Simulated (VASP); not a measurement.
# NbB2 (P6/mmm) in VASP: notebook

NbB2 is run at these levels: PBEsol; tasks: relaxation of shape and atoms at fixed volume.

All numbers are computed with VASP 6.6.1; they aren't measurements. Logs are shortened: lines on timing, memory, paths and dates and some standing lists are left out, and cuts for length are marked.

## (1) The cell of the first run

It takes space group P6/mmm (No. 191, hexagonal). Conventional cell: a = 3.127 Å, b = 3.127 Å, c = 3.319 Å, α = 90.00°, β = 90.00°, γ = 120.00°. Within 3.4 Å of Nb (site symmetry 6/mmm) lie 12 B at 2.45 Å and 8 Nb at 3.13 to 3.32 Å. B (site symmetry -6m2) has 3 B at 1.81 Å and 6 Nb at 2.45 Å within 2.5 Å.

## (2) Relaxation of shape and atoms at fixed volume, PBEsol (9.37 Å³/atom)

The input, INCAR:

```
SYSTEM = NbB2
PREC = Accurate ; ENCUT = 600
EDIFF = 1E-7 ; ISMEAR = 0
SIGMA = 0.1 ; LREAL = .FALSE.
LASPH = .TRUE. ; NELM = 100
ALGO = Normal ; ISIF = 4
LWAVE = .FALSE. ; LCHARG = .FALSE.
GGA = PS ; IBRION = 2
NSW = 50 ; EDIFFG = -0.01
```

The input, KPOINTS:

```
regular mesh
0
G
  18 18 12
  0 0 0
```

The input, POSCAR:

```
NbB2
1.0
    3.1274569490      0.0000000000      0.0000000000
   -1.5637284745      2.7084571671      0.0000000000
    0.0000000000      0.0000000000      3.3187463097
Nb B
1 2
Direct
    0.0000000000      0.0000000000      0.0000000000
    0.3333333333      0.6666666667      0.5000000000
    0.6666666667      0.3333333333      0.5000000000
```

Potentials or basis: VASP PAW PBE potentials, release 64 (Nb_sv, B).

Run with:

```bash
$ cat potpaw_PBE.64/Nb_sv/POTCAR potpaw_PBE.64/B/POTCAR > POTCAR
$ mpirun -np 1 vasp_std > vasp.out
```

OUTCAR:

```text
SYSTEM = NbB2
   PREC = Accurate
   ENCUT = 600
   EDIFF = 1E-7
   ISMEAR = 0
   LREAL = .FALSE.
   LASPH = .TRUE.
   NELM = 100
   ISIF = 4
   GGA = PS
   IBRION = 2
   NSW = 50
   EDIFFG = -0.01

 ion  position               nearest neighbor table
   1  0.000  0.000  0.000-   2 2.45   3 2.45   2 2.45   3 2.45   3 2.45   3 2.45   2 2.45   2 2.45
                             3 2.45   3 2.45   2 2.45   2 2.45
   2  0.333  0.667  0.500-   3 1.81   3 1.81   3 1.81   1 2.45   1 2.45   1 2.45   1 2.45   1 2.45
                             1 2.45
   3  0.667  0.333  0.500-   2 1.81   2 1.81   2 1.81   1 2.45   1 2.45   1 2.45   1 2.45   1 2.45
                             1 2.45

  LATTYP: Found a hexagonal cell.
 ALAT       =     3.1274569490
 C/A-ratio  =     1.0611645064

  Lattice vectors:

 A1 = (   3.1274569490,   0.0000000000,   0.0000000000)
 A2 = (  -1.5637284745,   2.7084571671,   0.0000000000)
 A3 = (   0.0000000000,   0.0000000000,   3.3187463097)

Analysis of symmetry for initial positions (statically):
=====================================================================
 Subroutine PRICEL returns:
 Original cell was already a primitive cell.

 Routine SETGRP: Setting up the symmetry group for a
 hexagonal supercell.

 Subroutine GETGRP returns: Found 24 space group operations
 (whereof 24 operations were pure point group operations)
 out of a pool of 24 trial point group operations.

The static configuration has the point symmetry D_6h.

Analysis of symmetry for dynamics (positions and initial velocities):
=====================================================================
 Subroutine PRICEL returns:
 Original cell was already a primitive cell.

 Routine SETGRP: Setting up the symmetry group for a
 hexagonal supercell.

 Subroutine GETGRP returns: Found 24 space group operations
 (whereof 24 operations were pure point group operations)
 out of a pool of 24 trial point group operations.

The dynamic configuration has the point symmetry D_6h.

 Subroutine INISYM returns: Found 24 space group operations
 (whereof 24 operations are pure point group operations),
 and found     1 'primitive' translations

----------------------------------------------------------------------------------------

                                     Primitive cell

  volume of cell :      28.1117

  direct lattice vectors                    reciprocal lattice vectors
     3.127456949  0.000000000  0.000000000     0.319748606  0.184606944  0.000000000
    -1.563728474  2.708457167  0.000000000     0.000000000  0.369213888  0.000000000
     0.000000000  0.000000000  3.318746310     0.000000000  0.000000000  0.301318602

  length of vectors
     3.127456949  3.127456949  3.318746310     0.369213888  0.369213888  0.301318602

  position of ions in fractional coordinates (direct lattice)
     0.000000000  0.000000000  0.000000000
     0.333333333  0.666666667  0.500000000
     0.666666667  0.333333333  0.500000000

  ion indices of the primitive-cell ions
   primitive index   ion index
                 1           1
                 2           2
                 3           3

----------------------------------------------------------------------------------------

 KPOINTS: regular mesh

Automatic generation of k-mesh.
 Grid dimensions read from file:
 generate k-points for:   18   18   12

 Generating k-lattice:
[... 71 lines left out ...]
   TEBEG  =    0.0;   TEEND  =   0.0 temperature during run
   PSTRESS=    0.0 pullay stress
   NELECT =      19.0000    total number of electrons
   NUPDOWN=      -1.0000    fix difference up-down
   EMIN   =  10.00;   EMAX   =-10.00  energy-range for DOS
   EFERMI =   0.00;   METHOD = LEGACY
   ISMEAR =     0;   SIGMA  =   0.10  broadening in eV -4-tet -1-fermi 0-gaus
   EFERMI_NEDOS =   21; number of points for ismear=-14 and -15
   IALGO  =     38    algorithm
   IMIX   =      4    mixing-type and parameters
     AMIX     =   0.40;   BMIX     =  1.00
     AMIX_MAG =   1.60;   BMIX_MAG =  1.00
  volume/ion in A,a.u.               =       9.37        63.24
  Fermi-wavevector in a.u.,A,eV,Ry     =   1.436692  2.714954 28.083554  2.064083
  Thomas-Fermi vector in A             =   2.555852
   LORBIT       =      0    0 simple, 1 ext, 2 COOP (PROOUT), +10 PAW based schemes
   GGA     = PS    functional components
   LHFCALC =     F    Hartree Fock is set to
   AEXX    =    0.0000 exact exchange contribution
   IVDW    =     0    specifies the selected vdW correction
   LEPSILON=     F    determine dielectric tensor
   LRPA    =     F    only Hartree local field effects (RPA)
 conjugate gradient relaxation of ions
 non-spin polarized calculation
 Gauss-broadening in eV      SIGMA  =   0.10
  energy-cutoff  :      600.00
  volume of cell :       28.11
 maximum number of plane-waves:       962
 NGX is ok and might be reduce to    28
   NGX = 13   NGY = 13   NGZ = 13

--------------------------------------- Ionic step        1  -------------------------------------------

 number of electron      19.0000001 magnetization

 Free energy of the ion-electron system (eV)
  ---------------------------------------------------
  ext. energy  EPLUGINS =         0.00000000
  ---------------------------------------------------
  free energy    TOTEN  =       -27.38731166 eV

  energy without entropy =      -27.38213401  energy(sigma->0) =      -27.38472283

------------------------ aborting loop because EDIFF is reached ----------------------------------------

  FORCE on cell =-STRESS in cart. coord.  units (eV):
  Direction    XX          YY          ZZ          XY          YZ          ZX
  --------------------------------------------------------------------------------------
  -------------------------------------------------------------------------------------
  Total       -1.5448323     -1.5448323     -1.4500953      0.0000000      0.0000000      0.0000000
  in kB      -88.0449723    -88.0449723    -82.6456022      0.0000000      0.0000000      0.0000000
  external PRESSURE =     -86.2451823 kB  Pullay stress =       0.0000000 kB

 VOLUME and BASIS-vectors are now :
 -----------------------------------------------------------------------------
  energy-cutoff  :      600.00
  volume of cell :       28.11
      direct lattice vectors                 reciprocal lattice vectors
     3.127456949  0.000000000  0.000000000     0.319748606  0.184606944  0.000000000
    -1.563728474  2.708457167  0.000000000     0.000000000  0.369213888  0.000000000
     0.000000000  0.000000000  3.318746310     0.000000000  0.000000000  0.301318602

 POSITION                                       TOTAL-FORCE (eV/Angst)
 -----------------------------------------------------------------------------------
      0.00000      0.00000      0.00000        -0.000000      0.000000      0.000000
     -0.00000      1.80564      1.65937         0.000000     -0.000000      0.000000
      1.56373      0.90282      1.65937        -0.000000      0.000000     -0.000000
 -----------------------------------------------------------------------------------
    total drift:                               -0.000000      0.000000      0.000000

  FREE ENERGIE OF THE ION-ELECTRON SYSTEM (eV)
  ---------------------------------------------------
  free  energy   TOTEN  =       -27.3873116576 eV

  energy  without entropy=      -27.3821340051  energy(sigma->0) =      -27.38472283

--------------------------------------- Ionic step        2  -------------------------------------------

 number of electron      19.0000001 magnetization

 Free energy of the ion-electron system (eV)
  ---------------------------------------------------
  ext. energy  EPLUGINS =         0.00000000
  ---------------------------------------------------
  free energy    TOTEN  =       -27.38736929 eV

  energy without entropy =      -27.38216605  energy(sigma->0) =      -27.38476767

 E-fermi :  12.2537     XC(G=0): -13.0934

 val. band max:       12.2536980072   @ k =   0.1667   0.0556   0.0833
 cond. band min:      12.2586182419   @ k =   0.1667   0.1111   0.4167
 fundamental gap:      0.0049202347
 Fermi energy:        12.2537400057

 k-point     1 :       0.0000    0.0000    0.0000
  band No.  band energies     occupation
      1     -43.4378      2.00000
      2     -19.6368      2.00000
      3     -19.2152      2.00000
      4     -19.2152      2.00000
      5      -1.9312      2.00000
      6       7.9450      2.00000
      7       7.9450      2.00000
      8       8.0159      2.00000
      9       9.1580      2.00000
     10      13.4395      0.00000
     11      13.4395      0.00000
     12      15.3546      0.00000
     13      15.3546      0.00000
[... 354 lines left out ...]
  band No.  band energies     occupation
      1     -43.3567      2.00000
      2     -19.8665      2.00000
      3     -19.5176      2.00000
      4     -19.4240      2.00000
      5       1.5167      2.00000
      6       3.0714      2.00000
      7       6.5504      2.00000
      8       7.3397      2.00000
      9       9.3373      2.00000
     10      11.2678      2.00000
     11      13.7192      0.00000
     12      15.1129      0.00000
     13      15.6408      0.00000

 [... further k-points ...]

------------------------ aborting loop because EDIFF is reached ----------------------------------------

  FORCE on cell =-STRESS in cart. coord.  units (eV):
  Direction    XX          YY          ZZ          XY          YZ          ZX
  --------------------------------------------------------------------------------------
  -------------------------------------------------------------------------------------
  Total       -1.5133874     -1.5133874     -1.4939126      0.0000000      0.0000000      0.0000000
  in kB      -86.2528278    -86.2528278    -85.1428918      0.0000000      0.0000000      0.0000000
  external PRESSURE =     -85.8828491 kB  Pullay stress =       0.0000000 kB

 VOLUME and BASIS-vectors are now :
 -----------------------------------------------------------------------------
  energy-cutoff  :      600.00
  volume of cell :       28.11
      direct lattice vectors                 reciprocal lattice vectors
     3.125869574  0.000000000  0.000000000     0.319910980  0.184700691 -0.000000000
    -1.562934787  2.707082460 -0.000000000    -0.000000000  0.369401381 -0.000000000
     0.000000000  0.000000000  3.322117808    -0.000000000  0.000000000  0.301012805

 POSITION                                       TOTAL-FORCE (eV/Angst)
 -----------------------------------------------------------------------------------
      3.12587      0.00000      0.00000        -0.000000     -0.000000      0.000000
     -0.00000      1.80472      1.66106         0.000000      0.000000     -0.000000
      1.56293      0.90236      1.66106        -0.000000      0.000000      0.000000
 -----------------------------------------------------------------------------------
    total drift:                                0.000000      0.000000     -0.000000

  FREE ENERGIE OF THE ION-ELECTRON SYSTEM (eV)
  ---------------------------------------------------
  free  energy   TOTEN  =       -27.3873692948 eV

  energy  without entropy=      -27.3821660505  energy(sigma->0) =      -27.38476767

 reached required accuracy - stopping structural energy minimisation
```

Run time: 84 s. Hardware: 1 thread of AMD EPYC 9R45 (Zen 5), shared host; peak memory 0.22 GiB.

What came out:

* Free energy: -27.3874 eV
* Energy gained by relaxing: 0.0 meV/atom
* Ionic steps: 2
* Pressure after relaxing: -8.6 GPa
* Band gap on the k mesh: zero (an odd number of electrons rules out a gap without spin polarisation)

Stress tensor (GPa, compression positive):
```
-8.63  0.00  0.00
 0.00 -8.63  0.00
 0.00  0.00 -8.51
```

Final structure:
```
Nb B
1.0
     3.12587    0.00000    0.00000
    -1.56293    2.70708    0.00000
     0.00000    0.00000    3.32212
Nb B
1 2
Direct
  0.00000 0.00000 0.00000
  0.33333 0.66667 0.50000
  0.66667 0.33333 0.50000
```

Caveat: the PAW data sets were made with another functional, which shifts forces and pressure a little.

## (3) Relaxation of shape and atoms at fixed volume, PBEsol (9.64 Å³/atom)

This run uses another cell than the first one, of 9.64 Å³/atom.

The input, INCAR:

```
SYSTEM = NbB2
PREC = Accurate ; ENCUT = 600
EDIFF = 1E-6 ; ISMEAR = 0
SIGMA = 0.1 ; LREAL = .False.
LASPH = .True. ; NELM = 60
ALGO = Normal ; ISIF = 4
LWAVE = .False. ; LCHARG = .False.
GGA = PS ; IBRION = 2
NSW = 50 ; EDIFFG = -0.01
```

The input, KPOINTS:

```
regular mesh
0
Gamma
  18 18 12
  0 0 0
```

The input, POSCAR:

```
NbB2
1.0
    3.1547295063      0.0000000000      0.0000000000
   -1.5773647532      2.7320758945      0.0000000000
    0.0000000000      0.0000000000      3.3566118293
Nb B
1 2
Direct
    0.0000000000      0.0000000000      0.0000000000
    0.3333333333      0.6666666667      0.5000000000
    0.6666666667      0.3333333333      0.5000000000
```

Potentials or basis: VASP PAW PBE potentials, release 64 (Nb_sv, B).

Run with:

```bash
$ cat potpaw_PBE.64/Nb_sv/POTCAR potpaw_PBE.64/B/POTCAR > POTCAR
$ mpirun -np 1 vasp_std > vasp.out
```

It took 67 s on 1 thread of AMD EPYC 9R45 (Zen 5), shared host; peak memory 0.23 GiB.

It converged, with:

* Free energy: -27.3252 eV
* Energy gained by relaxing: 0.0 meV/atom
* Ionic steps: 2
* Pressure after relaxing: -15.8 GPa
* Band gap on the k mesh: zero (an odd number of electrons rules out a gap without spin polarisation)

Stress tensor (GPa, compression positive):
```
-15.83   0.00   0.00
  0.00 -15.83   0.00
  0.00   0.00 -15.67
```

Final structure:
```cif
data_structure
_symmetry_space_group_name_H-M 'P 1'
_symmetry_Int_Tables_number 1
_cell_length_a 3.1530
_cell_length_b 3.1530
_cell_length_c 3.3604
_cell_angle_alpha 90.000
_cell_angle_beta 90.000
_cell_angle_gamma 120.000
_cell_volume 28.93
loop_
_atom_site_label
_atom_site_type_symbol
_atom_site_fract_x
_atom_site_fract_y
_atom_site_fract_z
_atom_site_occupancy
Nb1 Nb 0.00000 0.00000 0.00000 1
B1 B 0.33333 0.66667 0.50000 1
B2 B 0.66667 0.33333 0.50000 1
```

Levels at points of the mesh, in eV from the Fermi level:
```tsv
k point	band 5	band 6	band 7	band 8	band 9	band 10	band 11	band 12	band 13
(0.00, 0.00, 0.00)	-13.99	-4.17	-4.17	-4.10	-3.08	1.13	1.13	2.98	2.98
(0.50, 0.00, 0.00)	-10.26	-9.70	-4.97	-4.27	-4.14	0.27	1.71	2.35	2.93
(0.00, 0.00, 0.50)	-11.81	-8.40	-1.90	-1.90	-1.74	-1.74	-1.13	-1.13	0.61
(0.50, 0.00, 0.50)	-11.04	-8.04	-6.03	-5.58	-3.44	1.99	2.71	3.33	4.73
```

Caveat: the PAW data sets were made with another functional, which shifts forces and pressure a little.
